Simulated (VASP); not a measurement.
# TaWC2 (R-3m) in VASP: further runs

Aim: see how the results for TaWC2 move with the level of theory and the settings. Levels: PBE, LDA. Tasks: band structure, single point.

All numbers are computed with VASP 6.6.1; they aren't measurements. Logs are shortened: lines on timing, memory, paths and dates and some standing lists are left out, and cuts for length are marked.

## 1. The crystal as given

It takes space group R-3m (No. 166, trigonal). Conventional cell: a = 3.144 Å, b = 3.144 Å, c = 15.305 Å, α = 90.00°, β = 90.00°, γ = 120.00°. Around W (site symmetry -3m) lie 6 C at 2.21 Å. Ta (site symmetry -3m) is surrounded by 6 C at 2.23 Å. C (site symmetry 3m) has 3 W at 2.21 Å and 3 Ta at 2.23 Å as nearest neighbours.

The cell comes from a database or a generator and needn't be the stable form of this composition.

## 2. Band structure, PBE

INCAR

```
  PREC = Accurate
  ENCUT = 900
  EDIFF = 1E-6
  ISMEAR = -1
  SIGMA = 0.05
  LREAL = False
  LASPH = True
  NELM = 100
  ALGO = Normal
  ISIF = 2
  LWAVE = False
  LCHARG = False
  LMAXMIX = 4
  GGA = PE
  NBANDS = 18
```

KPOINTS

```
regular mesh
0
Gamma
  7 7 7
```

POSCAR

```
TaWC2
1.0
    1.5718551461      0.9075109917      5.1016196719
   -1.5718551461      0.9075109917      5.1016196719
    0.0000000000     -1.8150219835      5.1016196719
W Ta C
1 1 2
Direct
    0.0000000000      0.0000000000      0.0000000000
    0.5000000000      0.5000000000      0.5000000000
    0.2509330000      0.2509330000      0.2509330000
    0.7490670000      0.7490670000      0.7490670000
```

KPOINTS_OPT

```
path GLB1,BZGX,QFP1Z,LP
15
line-mode
reciprocal
 0.0000000000  0.0000000000  0.0000000000  G
 0.5000000000  0.0000000000  0.0000000000  L

 0.5000000000  0.0000000000  0.0000000000  L
 0.5000000000  0.1877624847 -0.1877624847  B1

 0.8122375153  0.5000000000  0.1877624847  B
 0.5000000000  0.5000000000  0.5000000000  Z

 0.5000000000  0.5000000000  0.5000000000  Z
 0.0000000000  0.0000000000  0.0000000000  G

 0.0000000000  0.0000000000  0.0000000000  G
 0.3438812424  0.0000000000 -0.3438812424  X

 0.6561187576  0.3438812424  0.0000000000  Q
 0.5000000000  0.5000000000  0.0000000000  F

 0.5000000000  0.5000000000  0.0000000000  F
 0.6561187576  0.6561187576  0.1877624847  P1

 0.6561187576  0.6561187576  0.1877624847  P1
 0.5000000000  0.5000000000  0.5000000000  Z

 0.5000000000  0.0000000000  0.0000000000  L
 0.8122375153  0.3438812424  0.3438812424  P
```

Potentials or basis: VASP PAW PBE potentials, release 54 (W, Ta, C).

Command:

```bash
$ cat potpaw_PBE.54/W/POTCAR potpaw_PBE.54/Ta/POTCAR potpaw_PBE.54/C/POTCAR > POTCAR
$ mpirun -np 1 vasp_std > vasp.out
```

OUTCAR:

```text
PREC = Accurate
   ENCUT = 900
   EDIFF = 1E-6
   ISMEAR = -1
   LREAL = False
   LASPH = True
   NELM = 100
   ISIF = 2
   GGA = PE

 ion  position               nearest neighbor table
   1  0.000  0.000  0.000-   4 2.21   4 2.21   3 2.21   3 2.21   4 2.21   3 2.21   2 3.13   2 3.13
                             2 3.13   2 3.13   2 3.13   2 3.13
   2  0.500  0.500  0.500-   3 2.23   3 2.23   4 2.23   4 2.23   3 2.23   4 2.23   1 3.13   1 3.13
                             1 3.13   1 3.13   1 3.13   1 3.13
   3  0.251  0.251  0.251-   1 2.21   1 2.21   1 2.21   2 2.23   2 2.23   2 2.23
   4  0.749  0.749  0.749-   1 2.21   1 2.21   1 2.21   2 2.23   2 2.23   2 2.23

  LATTYP: Found a trigonal (rhomboedric) cell.
 ALAT       =     5.4148710120
 COS(alpha) =     0.8314693846

  Lattice vectors:

 A1 = (   1.5718551461,   0.9075109917,   5.1016196719)
 A2 = (  -1.5718551461,   0.9075109917,   5.1016196719)
 A3 = (   0.0000000000,  -1.8150219835,   5.1016196719)

Analysis of symmetry for initial positions (statically):
=====================================================================
 Subroutine PRICEL returns:
 Original cell was already a primitive cell.

 Routine SETGRP: Setting up the symmetry group for a
 trigonal (rhombohedral) supercell.

 Subroutine GETGRP returns: Found 12 space group operations
 (whereof 12 operations were pure point group operations)
 out of a pool of 12 trial point group operations.

The static configuration has the point symmetry D_3d.

Analysis of symmetry for dynamics (positions and initial velocities):
=====================================================================
 Subroutine PRICEL returns:
 Original cell was already a primitive cell.

 Routine SETGRP: Setting up the symmetry group for a
 trigonal (rhombohedral) supercell.

 Subroutine GETGRP returns: Found 12 space group operations
 (whereof 12 operations were pure point group operations)
 out of a pool of 12 trial point group operations.

The dynamic configuration has the point symmetry D_3d.

 Subroutine INISYM returns: Found 12 space group operations
 (whereof 12 operations are pure point group operations),
 and found     1 'primitive' translations

----------------------------------------------------------------------------------------

                                     Primitive cell

  volume of cell :      43.6640

  direct lattice vectors                    reciprocal lattice vectors
     1.571855146  0.907510992  5.101619672     0.318095469  0.183652505  0.065338727
    -1.571855146  0.907510992  5.101619672    -0.318095469  0.183652505  0.065338727
     0.000000000 -1.815021984  5.101619672     0.000000000 -0.367305009  0.065338727

  length of vectors
     5.414871012  5.414871012  5.414871012     0.373071198  0.373071198  0.373071198

  position of ions in fractional coordinates (direct lattice)
     0.000000000  0.000000000  0.000000000
     0.500000000  0.500000000  0.500000000
     0.250933000  0.250933000  0.250933000
     0.749067000  0.749067000  0.749067000

  ion indices of the primitive-cell ions
   primitive index   ion index
                 1           1
                 2           2
                 3           3
                 4           4

----------------------------------------------------------------------------------------

 KPOINTS: regular mesh

Automatic generation of k-mesh.
 Grid dimensions read from file:
 generate k-points for:    7    7    7

 Generating k-lattice:

  Cartesian coordinates                     Fractional coordinates (reciprocal lattice)
     0.045442210  0.026236072  0.009334104     0.142857143  0.000000000  0.000000000
    -0.045442210  0.026236072  0.009334104     0.000000000  0.142857143  0.000000000
     0.000000000 -0.052472144  0.009334104    -0.000000000 -0.000000000  0.142857143

  Length of vectors
     0.053295885  0.053295885  0.053295885

  Shift w.r.t. Gamma in fractional coordinates (k-lattice)
     0.000000000  0.000000000  0.000000000

 Subroutine IBZKPT returns following result:
 ===========================================

 Found     44 irreducible k-points:

 Following reciprocal coordinates:
            Coordinates               Weight
  0.000000  0.000000  0.000000      1.000000
  0.142857  0.000000  0.000000      6.000000
  0.285714 -0.000000  0.000000      6.000000
  0.428571  0.000000  0.000000      6.000000
  0.142857  0.142857  0.000000      6.000000
  0.285714  0.142857  0.000000     12.000000
[... 16 lines left out ...]
  0.285714  0.285714  0.142857      6.000000
  0.428571  0.285714  0.142857     12.000000
 [... further k-points ...]
   k-points           NKPTS =     44   k-points in BZ     NKDIM =     44   number of bands    NBANDS=     18
   number of dos      NEDOS =    301   number of ions     NIONS =      4
   total plane-waves  NPLWV = 157464
   dimension x,y,z NGX =    54 NGY =   54 NGZ =   54
   dimension x,y,z NGXF=   108 NGYF=  108 NGZF=  108
   ions per type =               1   1   2
   NGX,Y,Z   is equivalent  to a cutoff of  16.58, 16.58, 16.58 a.u.
   NGXF,Y,Z  is equivalent  to a cutoff of  33.16, 33.16, 33.16 a.u.
 SYSTEM =  unknown system
   PREC   = accura    normal or accurate (medium, high low for compatibility)
   ISTART =      0    job   : 0-new  1-cont  2-samecut
   ICHARG =      2    charge: 1-file 2-atom 10-const
   ISPIN  =      1    spin polarized calculation?
   LNONCOLLINEAR =      F non collinear calculations
   LSORBIT =      F    spin-orbit coupling
   LASPH  =      T    aspherical Exc in radial PAW
   ENCUT  =  900.0 eV  66.15 Ry    8.13 a.u.  13.25 13.25 13.25*2*pi/ulx,y,z
   NELM   =    100;   NELMIN=  2; NELMDL= -5     # of ELM steps
   EDIFF  = 0.1E-05   stopping-criterion for ELM
   LREAL  =      F    real-space projection
   EDIFFG = 0.1E-04   stopping-criterion for IOM
   NSW    =      0    number of steps for IOM
   IBRION =     -1    ionic relax: 0-MD 1-quasi-New 2-CG
   NFREE  =      0    steps in history (QN), initial steepest desc. (CG)
   ISIF   =      2    stress and relaxation
   ISYM   =      2    0-nonsym 1-usesym 2-fastsym
   POTIM  = 0.5000    time-step for ionic-motion
   TEBEG  =    0.0;   TEEND  =   0.0 temperature during run
   PSTRESS=    0.0 pullay stress
   NELECT =      19.0000    total number of electrons
   NUPDOWN=      -1.0000    fix difference up-down
   EMIN   =  10.00;   EMAX   =-10.00  energy-range for DOS
   EFERMI =   0.00;   METHOD = LEGACY
   ISMEAR =    -1;   SIGMA  =   0.05  broadening in eV -4-tet -1-fermi 0-gaus
   EFERMI_NEDOS =   21; number of points for ismear=-14 and -15
   IALGO  =     38    algorithm
   IMIX   =      4    mixing-type and parameters
     AMIX     =   0.40;   BMIX     =  1.00
     AMIX_MAG =   1.60;   BMIX_MAG =  1.00
  volume/ion in A,a.u.               =      10.92        73.66
  Fermi-wavevector in a.u.,A,eV,Ry     =   1.240561  2.344320 20.939251  1.538992
  Thomas-Fermi vector in A             =   2.374996
   LORBIT       =      0    0 simple, 1 ext, 2 COOP (PROOUT), +10 PAW based schemes
   GGA     = PE    functional components
   LHFCALC =     F    Hartree Fock is set to
   AEXX    =    0.0000 exact exchange contribution
   IVDW    =     0    specifies the selected vdW correction
   LEPSILON=     F    determine dielectric tensor
   LRPA    =     F    only Hartree local field effects (RPA)
 non-spin polarized calculation
  energy-cutoff  :      900.00
  volume of cell :       43.66
 maximum number of plane-waves:      2713
 NGX is ok and might be reduce to    54
   NGX = 27   NGY = 27   NGZ = 27

 number of electron      19.0000000 magnetization

 Free energy of the ion-electron system (eV)
  ---------------------------------------------------
  ext. energy  EPLUGINS =         0.00000000
  ---------------------------------------------------
  free energy    TOTEN  =       -43.93067832 eV

  energy without entropy =      -43.91651771  energy(sigma->0) =      -43.92359801

 E-fermi :   9.0675     XC(G=0): -13.1299

 val. band max:        9.0310075589   @ k =  -0.1429   0.4286   0.1429
 cond. band min:       9.0947901810   @ k =   0.2857   0.1429   0.1429
 fundamental gap:      0.0637826222
 Fermi energy:         9.0675071827

 k-point     1 :       0.0000    0.0000    0.0000
  band No.  band energies     occupation
      1      -6.1942      2.00000
      2      -1.8224      2.00000
      3      -0.1237      2.00000
      4       2.9905      2.00000
      5       2.9905      2.00000
      6       6.8826      2.00000
[... 10 lines left out ...]
     17      14.1896      0.00000
     18      15.4376      0.00000

 k-point     2 :       0.1429    0.0000    0.0000
  band No.  band energies     occupation
      1      -5.7173      2.00000
      2      -2.2345      2.00000
      3       0.4586      2.00000
      4       3.2600      2.00000
      5       3.2641      2.00000
      6       5.2057      2.00000
[... 10 lines left out ...]
     17      15.5701      0.00000
     18      16.4569      0.00000

 k-point     3 :       0.2857   -0.0000    0.0000
  band No.  band energies     occupation
      1      -4.5199      2.00000
      2      -2.7859      2.00000
      3       1.5673      2.00000
      4       2.8166      2.00000
      5       3.4720      2.00000
      6       3.8241      2.00000
[... 10 lines left out ...]
     17      14.8704      0.00000
     18      16.6751      0.00000

 k-point     4 :       0.4286    0.0000    0.0000
  band No.  band energies     occupation
      1      -3.4015      2.00000
      2      -3.0388      2.00000
      3       1.7884      2.00000
      4       2.0281      2.00000
      5       3.5293      2.00000
      6       3.7049      2.00000
[... 10 lines left out ...]
     17      15.2857      0.00000
     18      16.1824      0.00000

 k-point     5 :       0.1429    0.1429    0.0000
  band No.  band energies     occupation
      1      -5.6682      2.00000
      2      -2.4171      2.00000
      3       0.6559      2.00000
      4       3.2151      2.00000
      5       3.4598      2.00000
      6       5.2213      2.00000
[... 10 lines left out ...]
     17      15.5588      0.00000
     18      16.4112      0.00000

 k-point     6 :       0.2857    0.1429    0.0000
  band No.  band energies     occupation
      1      -4.7835      2.00000
      2      -2.8478      2.00000
      3       1.5220      2.00000
      4       3.3017      2.00000
      5       3.4960      2.00000
      6       3.8288      2.00000
[... 307 lines left out ...]
 k-point    21 :      -0.2857    0.1429    0.1429
  band No.  band energies     occupation
      1      -3.4509      2.00000
      2      -3.0681      2.00000
      3       1.2757      2.00000
      4       2.8950      2.00000
      5       3.4709      2.00000
      6       3.6521      2.00000
[... 10 lines left out ...]
     17      15.2729      0.00000
     18      16.1083      0.00000

 k-point    22 :      -0.1429    0.1429    0.1429
  band No.  band energies     occupation
      1      -4.4638      2.00000
      2      -3.0301      2.00000
      3       1.9874      2.00000
      4       2.9421      2.00000
      5       3.4831      2.00000
      6       4.1869      2.00000
[... 10 lines left out ...]
     17      15.2590      0.00000
     18      15.5135      0.00000

 k-point    23 :       0.2857    0.2857    0.1429
  band No.  band energies     occupation
      1      -5.3776      2.00000
      2      -3.0377      2.00000
      3       1.2912      2.00000
      4       3.3637      2.00000
      5       3.8406      2.00000
      6       4.6790      2.00000
[... 10 lines left out ...]
     17      15.2350      0.00000
     18      15.9943      0.00000

 k-point    24 :       0.4286    0.2857    0.1429
  band No.  band energies     occupation
      1      -4.5183      2.00000
      2      -3.1788      2.00000
      3       1.7312      2.00000
      4       2.7982      2.00000
      5       3.6533      2.00000
      6       3.9741      2.00000
[... 10 lines left out ...]
     17      14.7160      0.00000
     18      16.6366      0.00000

 [... further k-points ...]

------------------------ aborting loop because EDIFF is reached ----------------------------------------

  FORCE on cell =-STRESS in cart. coord.  units (eV):
  Direction    XX          YY          ZZ          XY          YZ          ZX
  --------------------------------------------------------------------------------------
  -------------------------------------------------------------------------------------
  Total       -0.6079790     -0.6079790     -1.1832467      0.0000000      0.0000000      0.0000000
  in kB      -22.3087588    -22.3087588    -43.4172326      0.0000000      0.0000000      0.0000000
  external PRESSURE =     -29.3449167 kB  Pullay stress =       0.0000000 kB

 VOLUME and BASIS-vectors are now :
 -----------------------------------------------------------------------------
  energy-cutoff  :      900.00
  volume of cell :       43.66
      direct lattice vectors                 reciprocal lattice vectors
     1.571855146  0.907510992  5.101619672     0.318095469  0.183652505  0.065338727
    -1.571855146  0.907510992  5.101619672    -0.318095469  0.183652505  0.065338727
     0.000000000 -1.815021984  5.101619672     0.000000000 -0.367305009  0.065338727

 POSITION                                       TOTAL-FORCE (eV/Angst)
 -----------------------------------------------------------------------------------
      0.00000      0.00000      0.00000         0.000000     -0.000000      0.000000
      0.00000     -0.00000      7.65243        -0.000000      0.000000      0.000000
      0.00000     -0.00000      3.84049         0.000000     -0.000000      0.044747
      0.00000     -0.00000     11.46436         0.000000      0.000000     -0.044747
 -----------------------------------------------------------------------------------
    total drift:                               -0.000000     -0.000000      0.000000

  FREE ENERGIE OF THE ION-ELECTRON SYSTEM (eV)
  ---------------------------------------------------
  free  energy   TOTEN  =       -43.9306783179 eV

  energy  without entropy=      -43.9165177073  energy(sigma->0) =      -43.92359801
```

Run time: 5.9 min. Hardware: 1 thread of AMD EPYC 9R45 (Zen 5), shared host; peak memory 0.43 GiB.

What came out:

* Free energy: -43.9307 eV
* Pressure: -2.9 GPa
* Largest force: 0.045 eV/Å
* Band gap along the path: none (metal or under the smearing width)

Forces in eV/Å, atoms in the order of the input:
```
W    0.000  0.000  0.000
Ta   0.000  0.000  0.000
C    0.000  0.000  0.045
C    0.000  0.000 -0.045
```

Levels at the corners of the path, in eV from the Fermi level:
| point | band 8 | band 9 | band 10 | band 11 | band 12 | band 13 |
| --- | --- | --- | --- | --- | --- | --- |
| Γ | -2.06 | -0.78 | -0.78 | -0.72 | -0.26 | -0.26 |
| L | -4.45 | -1.31 | -0.72 | 1.40 | 2.09 | 3.07 |
| L | -4.45 | -1.31 | -0.72 | 1.40 | 2.09 | 3.07 |
| B1 | -4.94 | -0.44 | -0.11 | 1.17 | 2.16 | 2.91 |
| B | -4.94 | -0.44 | -0.11 | 1.17 | 2.16 | 2.91 |
| Z | -4.35 | -0.99 | -0.99 | 0.18 | 0.18 | 0.21 |
| Z | -4.35 | -0.99 | -0.99 | 0.18 | 0.18 | 0.21 |
| Γ | -2.06 | -0.78 | -0.78 | -0.72 | -0.26 | -0.26 |
| Γ | -2.06 | -0.78 | -0.78 | -0.72 | -0.26 | -0.26 |
| X | -4.83 | -0.51 | 0.57 | 0.74 | 1.98 | 2.92 |
| Q | -4.83 | -0.51 | 0.57 | 0.74 | 1.98 | 2.92 |
| F | -2.19 | -2.12 | 1.17 | 1.59 | 1.74 | 2.49 |
| F | -2.19 | -2.12 | 1.17 | 1.59 | 1.74 | 2.49 |
| P1 | -2.56 | -2.20 | 1.17 | 1.34 | 2.03 | 2.26 |
| P1 | -2.56 | -2.20 | 1.17 | 1.34 | 2.03 | 2.26 |
| Z | -4.35 | -0.99 | -0.99 | 0.18 | 0.18 | 0.21 |
| L | -4.45 | -1.31 | -0.72 | 1.40 | 2.09 | 3.07 |
| P | -2.56 | -2.20 | 1.17 | 1.34 | 2.03 | 2.26 |

Caveat: spin-orbit coupling is left out, which moves the levels of the heavy elements.

## 3. Single point, PBE, 10.48 Å³/atom (strain = -0.04)

INCAR

```
ALGO = Normal
EDIFF = 1E-7
ENCUT = 520
GGA = PE
ISIF = 2
ISMEAR = -1
LASPH = T
LCHARG = T
LELF = T
LREAL = F
LVHAR = T
LWAVE = F
NBANDS = 24
NELM = 80
PREC = Accurate
SIGMA = 0.05
```

KPOINTS

```
k-points
0
Gamma
  7 7 7
```

POSCAR, as its differences from that of step 2:

```diff
@@ -2,4 +2,4 @@
 1.0
-    1.5718551461      0.9075109917      5.1016196719
-   -1.5718551461      0.9075109917      5.1016196719
+    1.5089809403      0.9075109917      5.1016196719
+   -1.5089809403      0.9075109917      5.1016196719
     0.0000000000     -1.8150219835      5.1016196719
```

Potentials or basis: VASP PAW PBE potentials, release 64 (W_sv, Ta_pv, C).

Command:

```bash
$ cat potpaw_PBE.64/W_sv/POTCAR potpaw_PBE.64/Ta_pv/POTCAR potpaw_PBE.64/C/POTCAR > POTCAR
$ mpirun -np 1 vasp_std > vasp.out
```

Run time: 5.4 min. Hardware: 1 thread of Intel Xeon Platinum 8375C at 2.90GHz (Ice Lake), shared host; peak memory 0.31 GiB.

The run converged. Its results:

| Item | Value |
| --- | --- |
| Free energy | -43.6788 eV |
| Pressure | 13.7 GPa |
| Largest force | 0.056 eV/Å |
| Band gap on the k mesh | none (metal or under the smearing width) |

## 4. Single point, PBE, 10.70 Å³/atom (strain = -0.02)

INCAR is that of step 3.

KPOINTS is that of step 3.

POSCAR, as its differences from that of step 3:

```diff
@@ -2,4 +2,4 @@
 1.0
-    1.5089809403      0.9075109917      5.1016196719
-   -1.5089809403      0.9075109917      5.1016196719
+    1.5404180432      0.9075109917      5.1016196719
+   -1.5404180432      0.9075109917      5.1016196719
     0.0000000000     -1.8150219835      5.1016196719
```

Command:

```bash
$ cat potpaw_PBE.64/W_sv/POTCAR potpaw_PBE.64/Ta_pv/POTCAR potpaw_PBE.64/C/POTCAR > POTCAR
$ mpirun -np 1 vasp_std > vasp.out
```

Wall time 5.6 min (1 thread of Intel Xeon Platinum 8375C at 2.90GHz (Ice Lake), shared host); peak memory 0.31 GiB.

The run converged. Its results:

```yaml
Free_energy: -43.7791 eV
Pressure: 5.5 GPa
Largest_force: 0.039 eV/Å
Band_gap_on_the_k_mesh: none (metal or under the smearing width)
```

(Part 1 of 2 ends here.)
